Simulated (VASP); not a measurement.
Input of a VASP 6.6.1 run:

INCAR

```
SYSTEM = ScIn3
PREC = Accurate
ENCUT = 520
EDIFF = 1E-8
ISMEAR = -1
SIGMA = 0.08
LREAL = .FALSE.
LASPH = .TRUE.
NELM = 80
ALGO = Normal
ISIF = 2
LWAVE = .FALSE.
LCHARG = .FALSE.
GGA = PS
LEFG = .TRUE.
NBANDS = 33
```

File KPOINTS:

```
Automatic mesh
0
G
  8 8 8
  0 0 0
```

Contents of POSCAR:

```
ScIn3
1.0
    4.4600000000     -0.0223000000     -0.0223000000
   -0.0223000000      4.4600000000     -0.0223000000
   -0.0223000000     -0.0223000000      4.4600000000
Sc In
1 3
Direct
    0.0000000000      0.0000000000      0.0000000000
    0.0000000000      0.5000000000      0.5000000000
    0.5000000000      0.0000000000      0.5000000000
    0.5000000000      0.5000000000      0.0000000000
```

Potentials or basis: VASP PAW PBE potentials, release 64 (Sc_sv, In_d).

Command:

```bash
$ cat potpaw_PBE.64/Sc_sv/POTCAR potpaw_PBE.64/In_d/POTCAR > POTCAR
$ mpirun -np 1 vasp_std > vasp.out
```

Task: What does it give for the pressure?

Result: -0.3 GPa.

Task: Predict the band gap on the k mesh.

Result: Zero (bands 25 and 26 overlap by 3.18 eV).

Stress tensor (GPa, compression positive):
```
-0.26  0.29  0.29
 0.29 -0.26  0.29
 0.29  0.29 -0.26
```

Caveat: the cell differs from its parent crystal (equal xy, yz and zx shear strains of -1 %); without QUAD_EFG the Cq values of the log hold for a quadrupole moment of 1 mb, not for the nuclei; the PAW data sets were made with another functional, which shifts forces and pressure a little; spin-orbit coupling is left out, which moves the levels of the heavy elements.

Time and hardware: the VASP run behind this (4 atoms in its input) took 4.6 min on one MPI rank of Intel Xeon 8259CL. The host was shared with other jobs.
